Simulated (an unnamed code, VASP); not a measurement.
# KCl (Sylvite): VASP beside the unnamed code, part 2 of 2

Aim: how closely do two programs agree when they are given the same cell, functional and k mesh? The cell is taken from a series of runs on this material, whose earlier steps may have relaxed, scaled, displaced or heated it; both programs get it as it stands.

VASP 6.6.1 and the unnamed code.

So far: The structure; VASP: zone-centre phonons, LDA.

## 3. The unnamed code: zone-centre phonons, LDA

Level of this step: the unnamed code beside VASP: Kohn-Sham DFT, plane waves, LDA (unnamed code).

The unnamed code runs on its default PAW (the set named soft_2) files.

The same cell, functional (in two slightly different forms) and mesh now go to the unnamed code, which takes its cutoff from its data sets.

Input file input.yaml:

```yaml
crystal:
  lattice:
    - [0.0, 3.0078067131, 3.0078067131]
    - [3.0078067131, 0.0, 3.0078067131]
    - [3.0078067131, 3.0078067131, 0.0]
  atoms:
    - { symbol: K, position: [0.0, 0.0, 0.0] }
    - { symbol: Cl, position: [0.5, 0.5, 0.5] }
kpoints:
  mp_grid: { grid: [8, 8, 8] }
hamiltonian:
  xc: lda
scf:
  occupations: { method: fixed }
output:
  eigenvalues: true
phonons:
  method: dfpt
  dielectric: true
  rigid_motions: translations
  qmesh: [4, 4, 4]
  temperatures: { t_max: 1000, t_step: 50 }
  qpath:
    path:
      - [[0.0, 0.0, 0.0], [0.5, 0.0, 0.5], [0.625, 0.25, 0.625]]
      - [[0.375, 0.375, 0.75], [0.0, 0.0, 0.0], [0.5, 0.5, 0.5], [0.5, 0.25, 0.75], [0.5, 0.0, 0.5]]
    npoints: 10
```

The run is started by

```console
> dft run input.yaml --threads 4 --pin off --max-ram 16384MiB --backend cpu --events-out ev --progress --plain --runs-dir out
```

Numbers of over 12 decimals in the logs are rounded to 6 here.

Output:

```text
Engine: dft, aarch64-unknown-linux-gnu
Pseudopotentials: kind: paw
Pseudopotential: K, paw, valence charge 9, recommended cutoff 420 eV (normal), K.paw
Pseudopotential: Cl, paw, valence charge 7, recommended cutoff 420 eV (normal), Cl.paw
Functional definition: SPW92
  exchange = slater_x
  correlation = pw_c
Crystal: 2 atoms, lattice volume = 54.423 Å³
Basis set: ecut = 420 eV, 1067 PW (Γ), exchange–correlation on 60×60×60 points (8 copies of the dense FFT grid, shifted against one another)
Bands: 12, of which v1, the nominal top of the filled ones, is band 8 counted from 1 (7 counted from 0)
Symmetry: 48 space group operations
k-points: 59 of 512 (irreducible under 8 space group operations, time reversal used)
Non-local potential: K, projectors of the file, l = 0: 3, l = 1: 2, l = 2: 2
Non-local potential: Cl, projectors of the file, l = 0: 2, l = 1: 2, l = 2: 2
PAW form: soft (Blöchl's): semilocal exchange-correlation on the pseudo side does not see the compensation charge
PAW frozen core: K, regenerated for the run's functional, and the local potential with it (the file was generated under x = pbe(κ = 0.804, μ = 0.219515), c = pbe(β = 0.066725))
PAW frozen core: Cl, regenerated for the run's functional, and the local potential with it (the file was generated under x = pbe(κ = 0.804, μ = 0.219515), c = pbe(β = 0.066725))
PAW one-centre angular grid: K, 110 points (default); XC on 64 Gauss nodes
PAW one-centre angular grid: Cl, 110 points (default); XC on 64 Gauss nodes
Initial density: superposition of atomic densities (neutral atoms: chi_scale 0, normalization atom), corrected by the library's trained network
Initial wavefunctions: pseudopotential atomic-orbital guess
Functional: x = slater, c = lda
SCF iter   1: F=—  HF=-2544.296500 eV  |F-HF|=—  |Δ(HF+E_count)|=         —  Δρ=6.77e-3  dr2=2.41e-2  ethr=1.77e-3  ⟨swp⟩=5.0  Hψ=3873  notcnv=0  defer=111
preconditioner: auto → none  [insulator: Δε(μ)=5.111 eV  Ē_g=15.157 eV  n_scr=14 (ndim 8)  ℏωp=18.8 eV  f_vac=0.063  ε∞_Penn≈2.5]
SCF iter   2: F=—  HF=-2544.288715 eV  |F-HF|=—  |Δ(HF+E_count)|=   7.79e-3  Δρ=3.07e-3  dr2=2.22e-3  ethr=1.51e-4  ⟨swp⟩=2.4  Hψ=1528  notcnv=0  defer=116
SCF iter   3: F=—  HF=-2544.288063 eV  |F-HF|=—  |Δ(HF+E_count)|=   6.52e-4  Δρ=1.06e-3  dr2=3.40e-4  ethr=1.39e-5  ⟨swp⟩=2.6  Hψ=1157  notcnv=0  defer=116
SCF iter   4: F=—  HF=-2544.287962 eV  |F-HF|=—  |Δ(HF+E_count)|=   1.01e-4  Δρ=8.75e-5  dr2=2.82e-6  ethr=2.12e-6  ⟨swp⟩=2.4  Hψ=1045  notcnv=0  defer=39
SCF iter   5: F=—  HF=-2544.287958 eV  |F-HF|=—  |Δ(HF+E_count)|=   4.17e-6  Δρ=1.73e-5  dr2=3.72e-8  ethr=1.77e-8  ⟨swp⟩=2.6  Hψ=1148  notcnv=0
SCF iter   6: F=—  HF=-2544.287961 eV  |F-HF|=—  |Δ(HF+E_count)|=   3.15e-6  Δρ=9.53e-7  dr2=5.46e-10  ethr=2.32e-10  ⟨swp⟩=1.6  Hψ=905  notcnv=0
SCF iter   7: F=-2544.287961 eV  HF=-2544.287961 eV  |F-HF|=9.09e-13  |Δ(HF+E_count)|=  1.61e-10  Δρ=1.19e-7  dr2=2.96e-12  ethr=1.00e-12  ⟨swp⟩=6.8  Hψ=3885  notcnv=0
SCF 1 converged in 7 iterations: F = -2544.287961 eV  dr2 = 2.96e-12
  greatest PAW one-centre occupation: 0.985 electrons in one spin orbital (limit 2), on the K atom at site 0 (counted from 0), in its partial waves of l = 0
DFPT response loops at Γ: preconditioner auto → none (the input reference at scf.mixing.eps_inf says where Resta's filter doesn't serve); β = 0.50; Broyden in place of MSR1
NSCF: frozen V_eff on 29 k-points
NSCF: frozen V_eff on 576 k-points
DFPT response loops at q = (0, 0, 0.25) (fractional): mixed as the last ones told, above
NSCF: frozen V_eff on 300 k-points
DFPT response loops at q = (0, 0, -0.5) (fractional): mixed as the last ones told, above
NSCF: frozen V_eff on 328 k-points
DFPT response loops at q = (0, 0.25, 0.25) (fractional): mixed as the last ones told, above
NSCF: frozen V_eff on 1024 k-points
DFPT response loops at q = (0, 0.25, -0.5) (fractional): mixed as the last ones told, above
NSCF: frozen V_eff on 576 k-points
DFPT response loops at q = (0, 0.25, -0.25) (fractional): mixed as the last ones told, above
NSCF: frozen V_eff on 190 k-points
DFPT response loops at q = (0, -0.5, -0.5) (fractional): mixed as the last ones told, above
NSCF: frozen V_eff on 328 k-points
DFPT response loops at q = (0.25, -0.5, -0.25) (fractional): mixed as the last ones told, above
SCF converged after 7 iterations
Free energy (F): -2544.287961 eV
Harris-Foulkes:  -2544.287961 eV  (|F-HF|=9.09e-13)
Internal energy: -2544.287961 eV  (E = F + TS)
E sigma→0 (E₀):  -2544.287961 eV
Fermi energy:    1.580022 eV
--- Per-component energies (eV) ---
  E_band       = -117.472978
  E_kinetic    = 416.602724
  E_local      = -778.183599  (includes V_loc(G=0)·N_el)
  E_nonlocal   = 45.702633
  E_hartree    = 256.740253
  E_xc         = -239.857338
  E_vxc        = -286.254680  (∫ρ·V_xc dr)
  E_paw        = -1368.040277  (= ΣΔE_a)
  E_vpaw       = -28.820664  (= ΣTr[D̂ρ^β])
  E_aug_tail   = 0.000096  (compensation charges beyond the density's cutoff)
  E_ewald      = -877.700445
  E_core_change = 0.447992  (= ΣΔE_core)
  E_smearing   = -0.000000  (= −TS)
  E_closure    = -0.000000  (closes the sum)
  Σ components = -2544.287961   (vs F -2544.287961, Δ=0.00e0)
--- Band table (eV; the first three rows and the last of 59) ---
  k-point 0: bands = [... 4 lower, -8.6743, 1.5800, 1.5800, 1.5800, 6.8072, 9.6766, 9.6766, 9.6766]
  k-point 1: bands = [... 4 lower, -8.6189, 1.3202, 1.5038, 1.5038, 7.2475, 9.5575, 9.9026, 9.9026]
  k-point 2: bands = [... 4 lower, -8.4925, 0.7914, 1.3291, 1.3291, 8.2038, 9.5450, 10.5447, 10.5447]
  k-point 58: bands = [... 4 lower, -8.5428, 0.9115, 1.0081, 1.0081, 9.4250, 9.4250, 11.2721, 11.7597]
--- Phonons (Γ-DFPT): 2 representative perturbations + reference, on 59 of 512 k-points (Σ response iterations 6) ---
  k mesh reduced under 8 symmetry operations, with k and −k counted as one. Each operation leaves every solved perturbation unchanged. A smaller set is not considered because the run solves the response to a homogeneous field
  ASR residual: 1.003e-4 → 0.000e0 eV/Å²; symmetrization residual: 1.388e-6 eV/Å²
  ASR residual per site (eV/Å²): 1.00e-4 5.03e-6
  Γ frequencies (cm⁻¹): 0.00 0.00 0.00 172.65 172.65 172.65
  ε∞ (high-frequency dielectric tensor):
        2.543647    -0.000000    -0.000000
        0.000000     2.543647    -0.000000
        0.000000     0.000000     2.543647
  ε⁰ (static dielectric tensor: ions relaxed, cell fixed):
        4.536649    -0.000000    -0.000000
        0.000000     4.536649    -0.000000
        0.000000    -0.000000     4.536649
  ε⁰ − ε∞ (ionic part):
        1.993003    -0.000000     0.000000
       -0.000000     1.993003    -0.000000
        0.000000    -0.000000     1.993003
  softest optical mode at Γ: 172.65 cm⁻¹; the repairs (sum rule, projections) moved no ω² at Γ by more than (0.87 cm⁻¹)²
  Born effective charges Z* (e; rows j = field, columns β = displacement):
    site 0:
         1.10528   -0.00000    0.00000
         0.00000    1.10528    0.00000
         0.00000   -0.00000    1.10528
    site 1:
        -1.10528    0.00000    0.00000
         0.00000   -1.10528   -0.00000
         0.00000    0.00000   -1.10528
  Z* charge neutrality: 3.571e-5 e pre-enforcement
  k-mesh period / interband length: 34.0 Å / 1.26 Å = 26.96 at k = (0.0000, 0.0000, 0.0000), direct gap 5.227 eV — 14 or more, which is no proof of convergence
  optical modes at Γ without the LO–TO term, one row a degenerate level:
      ω (cm⁻¹)  modes    IR ((D/Å)²/amu)
        172.65      3             4.5477
  optical modes at Γ + LO–TO along q̂ = [1.0000, 0.0000, 0.0000]:
      ω (cm⁻¹)  modes    IR ((D/Å)²/amu)
        172.65      2             3.0318
        230.57      1             1.5159
  optical modes at Γ + LO–TO along q̂ = [0.0000, 1.0000, 0.0000]:
      ω (cm⁻¹)  modes    IR ((D/Å)²/amu)
        172.65      2             3.0318
        230.57      1             1.5159
  optical modes at Γ + LO–TO along q̂ = [0.0000, 0.0000, 1.0000]:
      ω (cm⁻¹)  modes    IR ((D/Å)²/amu)
        172.65      2             3.0318
        230.57      1             1.5159
--- Phonons (arbitrary-q DFPT): 8 irreducible q on the 4×4×4 mesh ---
  q = [0.0000, 0.0000, 0.0000] (star 1, of the zone-centre solve; hermiticity 1.36e-6, symmetrization 7.84e-14): -0.00 0.00 0.00 172.65 172.65 172.65
  q = [0.0000, 0.0000, 0.2500] (star 8, 2 solved perturbations on 288 of 512 k-point pairs; hermiticity 4.03e-7, symmetrization 1.14e-13): 72.24 72.24 92.95 162.24 162.24 215.71
  q = [0.0000, 0.0000, -0.5000] (star 4, 2 solved perturbations on 150 of 512 k-point pairs; hermiticity 3.54e-14, symmetrization 1.45e-12): 124.03 124.03 133.56 133.56 164.67 173.75
  q = [0.0000, 0.2500, 0.2500] (star 6, 4 solved perturbations in 528 linear systems a pass and spin channel, the states on 164 of 512 k-point pairs; hermiticity 1.39e-6, symmetrization 9.55e-14): 39.36 39.36 134.10 175.52 175.52 179.52
  q = [0.0000, 0.2500, -0.5000] (star 24, 4 solved perturbations in 1600 linear systems a pass and spin channel, the states on 512 of 512 k-point pairs; hermiticity 3.09e-6, symmetrization 2.70e-13): 82.28 101.90 116.38 164.83 171.64 178.36
  q = [0.0000, 0.2500, -0.2500] (star 12, 4 solved perturbations in 904 linear systems a pass and spin channel, the states on 288 of 512 k-point pairs; hermiticity 7.33e-7, symmetrization 1.06e-13): 66.12 123.85 133.43 144.71 173.60 178.60
  q = [0.0000, -0.5000, -0.5000] (star 3, 4 solved perturbations in 308 linear systems a pass and spin channel, the states on 95 of 512 k-point pairs; hermiticity 2.81e-6, symmetrization 2.98e-13): 54.10 54.10 102.89 178.10 178.10 184.41
  q = [0.2500, -0.5000, -0.2500] (star 6, 4 solved perturbations in 502 linear systems a pass and spin channel, the states on 164 of 512 k-point pairs; hermiticity 1.19e-6, symmetrization 9.99e-14): 83.36 83.36 136.58 142.07 181.40 181.40
  sum rule: each row above includes the acoustic sum rule's correction from the zone centre's row sums; it moved no ω² by more than (0.84 cm⁻¹)²
  mesh force constants: q→R imaginary residual 5.43e-18; ASR residual 1.003e-4 → 0.000e0 eV/Å²; symmetrization residual 3.553e-15 eV/Å²
  interpolated dispersion: 63 rows × 6 modes
  density of states and harmonic sums: on the 20×20×20 q-mesh, interpolated from the force constants of a 4×4×4 supercell (with the dipole–dipole term)
  largest difference from the sums on the solved wave vectors: F 1.27e-2 eV, S 1.67e-5 and C_V 4.00e-6 eV/K
  zero-point energy: 0.049650 eV/cell   skipped modes (ω ≤ 0): 3   left out of the sums: 6.25e-5 of the cell's modes: C_V's classical limit lies that fraction below 3 k_B per atom; for a crystal, a wire or a layer, F and S can be off by more, and a phonons.interpolated_qmesh denser along its periods is the remedy for the sampling
```

Elapsed: 48 s, on 4 threads of Arm Neoverse V2, shared host; peak memory 0.97 GiB.

## 4. Side by side

Known differences besides the potentials themselves: fixed occupations in the unnamed code, narrow Gaussian smearing in VASP; VASP's run holds the zone centre alone; the cutoff is 420 eV in the unnamed code and 500 eV in VASP; VASP's log shows a relativistic correction to its local exchange, the unnamed code's none. Total energies have different zeros and are not compared.

Compared:

| quantity | unnamed code | VASP | difference |
| --- | --- | --- | --- |
| ε∞ xx | 2.54 | 2.55 | -0.08 % |
| ε∞ yy | 2.54 | 2.55 | -0.08 % |
| ε∞ zz | 2.54 | 2.55 | -0.08 % |
| Born charge of K1 (mean of the diagonal) (e) | 1.11 | 1.11 | 0.00 |
| Born charge of Cl2 (mean of the diagonal) (e) | -1.11 | -1.11 | 0.00 |
| optical mode 1 to 3 (cm⁻¹) | 172.7 | 174.7 | -1.16 % |

Modes are paired by rising frequency, not by their patterns, so a pair may set unlike modes beside each other; they are those without the splitting of longitudinal modes.

## 5. Summary of results

```yaml
r_m_s_difference_of_the_optical_zone_centre_modes_each_program_s_sorted_by_frequency_zone_centre_phonons_lda: 2.0 cm⁻¹
difference_in_optical_mode_1_to_3_zone_centre_phonons_lda: -1.2 %
```

The r.m.s. difference of the optical zone-centre modes, each program's sorted by frequency is 2.0 cm⁻¹ (zone-centre phonons, LDA). Among the rows given in per cent, the largest difference of the zone-centre phonons, LDA pair is in optical mode 1 to 3, -1.2 %. How closely two codes agree says nothing of how well the functional describes the real material.

[Lines on the potential files, build, host, timing and source positions are cut from VASP's logs without a mark.]

[Logs are printed without paths, hosts, clocks, repeated set-up lines and the standing remarks that a program may print on its own settings, such as how far it seeks lower states.]

[Hosts, paths, dates, database ids (printed as entryN), source tags and the programs' standing remarks are cut or masked in the printed files.]

[VASP runs that did not converge can be left out without a line of their own.]
